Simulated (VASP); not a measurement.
# SrMg (P-6m2) in VASP: a series of runs, part 2 of 2

VASP 6.6.1. Earlier steps stand in the parts before.

### Step 5. Single point, PBEsol

This run uses another cell than the first one, of 38.74 Å³/atom, 1.083 times its volume.

INCAR

```
SYSTEM = SrMg
PREC     = Accurate       ! precision mode
ENCUT    = 520            ! plane-wave cutoff, eV
EDIFF    = 1E-7           ! SCF threshold, eV
ISMEAR   = -1             ! smearing method
SIGMA    = 0.05           ! smearing width, eV
LREAL    = .FALSE.        ! projectors in reciprocal space
LASPH    = .TRUE.         ! aspherical terms in the spheres
NELM     = 80             ! most SCF steps
ALGO     = Normal         ! electronic algorithm
ISIF     = 2              ! what is computed and relaxed
LWAVE    = .FALSE.        ! write WAVECAR
LCHARG   = .FALSE.        ! write CHGCAR
GGA      = PS             ! functional
NBANDS   = 13             ! bands
```

KPOINTS

```
regular mesh
0
G
  8 8 5
  0 0 0
```

POSCAR

```
SrMg
1.0
    4.0176250467      0.0000000000      0.0000000000
   -2.0088125233      3.4793653471      0.0000000000
    0.0000000000      0.0000000000      5.5424081994
Sr Mg
1 1
Direct
    0.0000000000      0.0000000000      0.0000000000
    0.6666666667      0.3333333333      0.5000000000
```

Potentials or basis: VASP PAW PBE potentials, release 64 (Sr_sv, Mg).

The run is started by

```
$ cat potpaw_PBE.64/Sr_sv/POTCAR potpaw_PBE.64/Mg/POTCAR > POTCAR
$ mpirun -np 1 vasp_std > vasp.out
```

OUTCAR:

```text
SYSTEM = SrMg
   PREC = Accurate
   ENCUT = 520
   EDIFF = 1E-7
   ISMEAR = -1
   LREAL = .FALSE.
   LASPH = .TRUE.
   NELM = 80
   ISIF = 2
   GGA = PS

 ion  position               nearest neighbor table
   1  0.000  0.000  0.000-   2 3.61   2 3.61   2 3.61   2 3.61   2 3.61   2 3.61
   2  0.667  0.333  0.500-   1 3.61   1 3.61   1 3.61   1 3.61   1 3.61   1 3.61

  LATTYP: Found a hexagonal cell.
 ALAT       =     4.0176250467
 C/A-ratio  =     1.3795235083

  Lattice vectors:

 A1 = (   4.0176250467,   0.0000000000,   0.0000000000)
 A2 = (  -2.0088125233,   3.4793653471,   0.0000000000)
 A3 = (   0.0000000000,   0.0000000000,   5.5424081994)

Analysis of symmetry for initial positions (statically):
=====================================================================
 Subroutine PRICEL returns:
 Original cell was already a primitive cell.

 Routine SETGRP: Setting up the symmetry group for a
 hexagonal supercell.

 Subroutine GETGRP returns: Found 12 space group operations
 (whereof 12 operations were pure point group operations)
 out of a pool of 24 trial point group operations.

The static configuration has the point symmetry D_3h.

Analysis of symmetry for dynamics (positions and initial velocities):
=====================================================================
 Subroutine PRICEL returns:
 Original cell was already a primitive cell.

 Routine SETGRP: Setting up the symmetry group for a
 hexagonal supercell.

 Subroutine GETGRP returns: Found 12 space group operations
 (whereof 12 operations were pure point group operations)
 out of a pool of 24 trial point group operations.

The dynamic configuration has the point symmetry D_3h.

 Subroutine INISYM returns: Found 12 space group operations
 (whereof 12 operations are pure point group operations),
 and found     1 'primitive' translations

----------------------------------------------------------------------------------------

                                     Primitive cell

  volume of cell :      77.4761

  direct lattice vectors                    reciprocal lattice vectors
     4.017625047  0.000000000  0.000000000     0.248903267  0.143704369  0.000000000
    -2.008812523  3.479365347  0.000000000     0.000000000  0.287408737  0.000000000
     0.000000000  0.000000000  5.542408199     0.000000000  0.000000000  0.180426985

  length of vectors
     4.017625047  4.017625041  5.542408199     0.287408737  0.287408737  0.180426985

  position of ions in fractional coordinates (direct lattice)
     0.000000000  0.000000000  0.000000000
     0.666666667  0.333333333  0.500000000

  ion indices of the primitive-cell ions
   primitive index   ion index
                 1           1
                 2           2

----------------------------------------------------------------------------------------

 KPOINTS: regular mesh

Automatic generation of k-mesh.
 Grid dimensions read from file:
 generate k-points for:    8    8    5

 Generating k-lattice:

  Cartesian coordinates                     Fractional coordinates (reciprocal lattice)
     0.031112908  0.017963046  0.000000000     0.125000000 -0.000000000  0.000000000
     0.000000000  0.035926092  0.000000000     0.000000000  0.125000000  0.000000000
     0.000000000  0.000000000  0.036085397     0.000000000  0.000000000  0.200000000

  Length of vectors
     0.035926092  0.035926092  0.036085397

  Shift w.r.t. Gamma in fractional coordinates (k-lattice)
     0.000000000  0.000000000  0.000000000

 Subroutine IBZKPT returns following result:
 ===========================================

 Found     30 irreducible k-points:

 Following reciprocal coordinates:
            Coordinates               Weight
  0.000000  0.000000  0.000000      1.000000
  0.125000  0.000000  0.000000      6.000000
  0.250000  0.000000  0.000000      6.000000
  0.375000 -0.000000  0.000000      6.000000
  0.500000  0.000000  0.000000      3.000000
  0.125000  0.125000  0.000000      6.000000
[... 16 lines left out ...]
  0.250000  0.000000  0.400000     12.000000
  0.375000 -0.000000  0.400000     12.000000
 [... further k-points ...]
   k-points           NKPTS =     30   k-points in BZ     NKDIM =     30   number of bands    NBANDS=     13
   number of dos      NEDOS =    301   number of ions     NIONS =      2
   total plane-waves  NPLWV =  37800
   dimension x,y,z NGX =    30 NGY =   30 NGZ =   42
   dimension x,y,z NGXF=    60 NGYF=   60 NGZF=   84
   ions per type =               1   1
   NGX,Y,Z   is equivalent  to a cutoff of  12.41, 12.41, 12.60 a.u.
   NGXF,Y,Z  is equivalent  to a cutoff of  24.83, 24.83, 25.20 a.u.
 SYSTEM =  SrMg
   PREC   = accura    normal or accurate (medium, high low for compatibility)
   ISTART =      0    job   : 0-new  1-cont  2-samecut
   ICHARG =      2    charge: 1-file 2-atom 10-const
   ISPIN  =      1    spin polarized calculation?
   LNONCOLLINEAR =      F non collinear calculations
   LSORBIT =      F    spin-orbit coupling
   LASPH  =      T    aspherical Exc in radial PAW
   ENCUT  =  520.0 eV  38.22 Ry    6.18 a.u.   7.47  7.47 10.31*2*pi/ulx,y,z
   NELM   =     80;   NELMIN=  2; NELMDL= -5     # of ELM steps
   EDIFF  = 0.1E-06   stopping-criterion for ELM
   LREAL  =      F    real-space projection
   EDIFFG = 0.1E-05   stopping-criterion for IOM
   NSW    =      0    number of steps for IOM
   IBRION =     -1    ionic relax: 0-MD 1-quasi-New 2-CG
   NFREE  =      0    steps in history (QN), initial steepest desc. (CG)
   ISIF   =      2    stress and relaxation
   ISYM   =      2    0-nonsym 1-usesym 2-fastsym
   POTIM  = 0.5000    time-step for ionic-motion
   TEBEG  =    0.0;   TEEND  =   0.0 temperature during run
   PSTRESS=    0.0 pullay stress
   NELECT =      12.0000    total number of electrons
   NUPDOWN=      -1.0000    fix difference up-down
   EMIN   =  10.00;   EMAX   =-10.00  energy-range for DOS
   EFERMI =   0.00;   METHOD = LEGACY
   ISMEAR =    -1;   SIGMA  =   0.05  broadening in eV -4-tet -1-fermi 0-gaus
   EFERMI_NEDOS =   21; number of points for ismear=-14 and -15
   IALGO  =     38    algorithm
   IMIX   =      4    mixing-type and parameters
     AMIX     =   0.40;   BMIX     =  1.00
     AMIX_MAG =   1.60;   BMIX_MAG =  1.00
  volume/ion in A,a.u.               =      38.74       261.42
  Fermi-wavevector in a.u.,A,eV,Ry     =   0.879183  1.661415 10.516796  0.772963
  Thomas-Fermi vector in A             =   1.999372
   LORBIT       =      0    0 simple, 1 ext, 2 COOP (PROOUT), +10 PAW based schemes
   GGA     = PS    functional components
   LHFCALC =     F    Hartree Fock is set to
   AEXX    =    0.0000 exact exchange contribution
   IVDW    =     0    specifies the selected vdW correction
   LEPSILON=     F    determine dielectric tensor
   LRPA    =     F    only Hartree local field effects (RPA)
 non-spin polarized calculation
  energy-cutoff  :      520.00
  volume of cell :       77.48
 maximum number of plane-waves:      2108
 NGX is ok and might be reduce to    30
   NGX = 15   NGY = 15   NGZ = 21

 number of electron      12.0000000 magnetization

 Free energy of the ion-electron system (eV)
  ---------------------------------------------------
  ext. energy  EPLUGINS =         0.00000000
  ---------------------------------------------------
  free energy    TOTEN  =        -3.32701274 eV

  energy without entropy =       -3.31443818  energy(sigma->0) =       -3.32072546

 E-fermi :   1.7309     XC(G=0):  -7.8226

 val. band max:        1.6866969070   @ k =   0.3750   0.1250   0.4000
 cond. band min:       1.8131989231   @ k =   0.2500   0.2500   0.2000
 fundamental gap:      0.1265020161
 Fermi energy:         1.7308556383

 k-point     1 :       0.0000    0.0000    0.0000
  band No.  band energies     occupation
      1     -34.4046      2.00000
      2     -16.4574      2.00000
      3     -16.2977      2.00000
      4     -16.2977      2.00000
      5      -3.0765      2.00000
      6       1.2050      1.99995
      7       2.1424      0.00053
      8       4.3036      0.00000
      9       4.3036      0.00000
     10       6.0860      0.00000
     11       6.0860      0.00000
     12       7.6300      0.00000
     13       8.6986      0.00000
[... 353 lines left out ...]
 k-point    24 :       0.3750   -0.0000    0.4000
  band No.  band energies     occupation
      1     -34.3858      2.00000
      2     -16.5432      2.00000
      3     -16.4258      2.00000
      4     -16.3548      2.00000
      5      -0.7668      2.00000
      6       0.7372      2.00000
      7       2.0194      0.00621
      8       2.6413      0.00000
      9       4.4668      0.00000
     10       4.5947      0.00000
     11       6.4672      0.00000
     12       6.5123      0.00000
     13       7.5044      0.00000

 [... further k-points ...]
[... 5 lines left out ...]
  --------------------------------------------------------------------------------------
  -------------------------------------------------------------------------------------
  Total       -0.1234436     -0.1234436     -0.0736339     -0.0000000      0.0000000      0.0000000
  in kB       -2.5527672     -2.5527672     -1.5227207     -0.0000000      0.0000000      0.0000000
  external PRESSURE =      -2.2094184 kB  Pullay stress =       0.0000000 kB

 VOLUME and BASIS-vectors are now :
 -----------------------------------------------------------------------------
  energy-cutoff  :      520.00
  volume of cell :       77.48
      direct lattice vectors                 reciprocal lattice vectors
     4.017625047  0.000000000  0.000000000     0.248903267  0.143704369  0.000000000
    -2.008812523  3.479365347  0.000000000     0.000000000  0.287408737  0.000000000
     0.000000000  0.000000000  5.542408199     0.000000000  0.000000000  0.180426985

 POSITION                                       TOTAL-FORCE (eV/Angst)
 -----------------------------------------------------------------------------------
      0.00000      0.00000      0.00000         0.000000     -0.000000      0.000000
      2.00881      1.15979      2.77120        -0.000000      0.000000      0.000000
 -----------------------------------------------------------------------------------
    total drift:                                0.000000     -0.000000     -0.000000

  FREE ENERGIE OF THE ION-ELECTRON SYSTEM (eV)
  ---------------------------------------------------
  free  energy   TOTEN  =        -3.3270127392 eV

  energy  without entropy=       -3.3144381763  energy(sigma->0) =       -3.32072546
```

It took 49 s on 1 thread of AMD EPYC 7R13 (Zen 3), shared host; peak memory 0.17 GiB.

What came out:

- Free energy: -3.3270 eV
- Pressure: -0.2 GPa
- Band gap on the k mesh: zero (band 6 reaches 2.07 eV, above the bottom of band 7 at 1.57 eV)

Stress tensor (GPa, compression positive):
```
-0.26  0.00  0.00
 0.00 -0.26  0.00
 0.00  0.00 -0.15
```

Levels at points of the mesh, in eV from the Fermi level:
```
           k point  band 3  band 4  band 5  band 6  band 7  band 8  band 9  band 10
(0.00, 0.00, 0.00)  -18.03  -18.03   -4.81   -0.53    0.41    2.57    2.57     4.36
(0.50, 0.00, 0.00)  -18.14  -18.10   -2.04   -1.31    0.27    0.70    3.50     3.76
```

Caveat: the PAW data sets were made with another functional, which shifts forces and pressure a little.

### Step 6. Single point, PBEsol

This run uses another cell than the first one, of 39.73 Å³/atom, 1.111 times its volume.

INCAR

```
  PREC = Accurate
  ENCUT = 520
  EDIFF = 1E-6
  ISMEAR = -1
  SIGMA = 0.05
  LREAL = False
  LASPH = True
  NELM = 100
  ALGO = Normal
  ISIF = 2
  LWAVE = False
  LCHARG = False
  GGA = PS
  NBANDS = 13
```

KPOINTS

```
Automatic mesh
0
Gamma
  8 8 5
```

POSCAR

```
SrMg
1.0
    4.0516743400      0.0000000000      0.0000000000
   -2.0258371700      3.5088529000      0.0000000000
    0.0000000000      0.0000000000      5.5893800000
Sr Mg
1 1
Direct
    0.0000000000      0.0000000000      0.0000000000
    0.6666666667      0.3333333333      0.5000000000
```

Potentials or basis: VASP PAW PBE potentials, release 64 (Sr_sv, Mg).

The run is started by

```
$ cat potpaw_PBE.64/Sr_sv/POTCAR potpaw_PBE.64/Mg/POTCAR > POTCAR
$ mpirun -np 1 vasp_std > vasp.out
```

OUTCAR:

```text
PREC = Accurate
   ENCUT = 520
   EDIFF = 1E-6
   ISMEAR = -1
   LREAL = False
   LASPH = True
   NELM = 100
   ISIF = 2
   GGA = PS

 ion  position               nearest neighbor table
   1  0.000  0.000  0.000-   2 3.64   2 3.64   2 3.64   2 3.64   2 3.64   2 3.64
   2  0.667  0.333  0.500-   1 3.64   1 3.64   1 3.64   1 3.64   1 3.64   1 3.64

  LATTYP: Found a hexagonal cell.
 ALAT       =     4.0516743400
 C/A-ratio  =     1.3795235083

  Lattice vectors:

 A1 = (   4.0516743400,   0.0000000000,   0.0000000000)
 A2 = (  -2.0258371700,   3.5088529000,   0.0000000000)
 A3 = (   0.0000000000,   0.0000000000,   5.5893800000)

Analysis of symmetry for initial positions (statically):
=====================================================================
 Subroutine PRICEL returns:
 Original cell was already a primitive cell.

 Routine SETGRP: Setting up the symmetry group for a
 hexagonal supercell.

 Subroutine GETGRP returns: Found 12 space group operations
 (whereof 12 operations were pure point group operations)
 out of a pool of 24 trial point group operations.

The static configuration has the point symmetry D_3h.

Analysis of symmetry for dynamics (positions and initial velocities):
[... 163 lines left out ...]
 Fermi energy:         1.6289713378

 k-point     1 :       0.0000    0.0000    0.0000
  band No.  band energies     occupation
      1     -34.5537      2.00000
      2     -16.5982      2.00000
      3     -16.4522      2.00000
      4     -16.4522      2.00000
      5      -3.1116      2.00000
      6       1.1182      1.99993
      7       2.0166      0.00086
      8       4.1779      0.00000
      9       4.1779      0.00000
     10       5.9166      0.00000
     11       5.9166      0.00000
     12       7.3902      0.00000
     13       8.5032      0.00000
[... 354 lines left out ...]
  band No.  band energies     occupation
      1     -34.5369      2.00000
      2     -16.6773      2.00000
      3     -16.5694      2.00000
      4     -16.5047      2.00000
      5      -0.8388      2.00000
      6       0.6405      2.00000
      7       1.9150      0.00653
      8       2.5348      0.00000
      9       4.3338      0.00000
     10       4.4539      0.00000
     11       6.2796      0.00000
     12       6.3272      0.00000
     13       7.3165      0.00000

 [... further k-points ...]
[... 5 lines left out ...]
  --------------------------------------------------------------------------------------
  -------------------------------------------------------------------------------------
  Total       -0.3069689     -0.3069689     -0.3259221     -0.0000000      0.0000000     -0.0000000
  in kB       -6.1893009     -6.1893009     -6.5714477     -0.0000000      0.0000000     -0.0000000
  external PRESSURE =      -6.3166832 kB  Pullay stress =       0.0000000 kB

 VOLUME and BASIS-vectors are now :
 -----------------------------------------------------------------------------
  energy-cutoff  :      520.00
  volume of cell :       79.46
      direct lattice vectors                 reciprocal lattice vectors
     4.051674340  0.000000000  0.000000000     0.246811544  0.142496712  0.000000000
    -2.025837170  3.508852900  0.000000000     0.000000000  0.284993423  0.000000000
     0.000000000  0.000000000  5.589380000     0.000000000  0.000000000  0.178910720

 POSITION                                       TOTAL-FORCE (eV/Angst)
 -----------------------------------------------------------------------------------
      0.00000      0.00000      0.00000        -0.000000      0.000000      0.000000
      2.02584      1.16962      2.79469         0.000000     -0.000000      0.000000
 -----------------------------------------------------------------------------------
    total drift:                                0.000000     -0.000000     -0.000000

  FREE ENERGIE OF THE ION-ELECTRON SYSTEM (eV)
  ---------------------------------------------------
  free  energy   TOTEN  =        -3.3217154861 eV

  energy  without entropy=       -3.3091059819  energy(sigma->0) =       -3.31541073
```

Wall time 54 s (1 thread of AMD EPYC 7R13 (Zen 3), shared host); peak memory 0.17 GiB.

Results:

- Free energy: -3.3217 eV
- Pressure: -0.6 GPa
- Band gap on the k mesh: zero (band 6 reaches 1.97 eV, above the bottom of band 7 at 1.47 eV)

Caveat: the PAW data sets were made with another functional, which shifts forces and pressure a little.

### Step 7. The runs side by side

| cell | gap on the mesh (eV) | pressure (GPa) |
| --- | --- | --- |
| a = 3.912, b = 3.912, c = 5.396 Å, angles 90.0, 90.0, 120.0°, 2 atoms | none | 1.4 |
| a = 3.948, b = 3.948, c = 5.446 Å, angles 90.0, 90.0, 120.0°, 2 atoms | none | 0.8 |
| a = 3.983, b = 3.983, c = 5.495 Å, angles 90.0, 90.0, 120.0°, 2 atoms | none | 0.2 |
| a = 4.018, b = 4.018, c = 5.542 Å, angles 90.0, 90.0, 120.0°, 2 atoms | none | -0.2 |
| a = 4.052, b = 4.052, c = 5.589 Å, angles 90.0, 90.0, 120.0°, 2 atoms | none | -0.6 |

Alike in all rows: task single point; level PBEsol; potentials or basis VASP PAW PBE potentials, release 64 (Sr_sv, Mg); no spin polarisation; k mesh 8 × 8 × 5; cutoff (eV) 520; smearing fermi-dirac 0.05 eV.

Caveats: the PAW data sets were made with another functional, which shifts forces and pressure a little.

Total energies depend on the potentials used, so only differences within one code and one set of settings carry meaning.
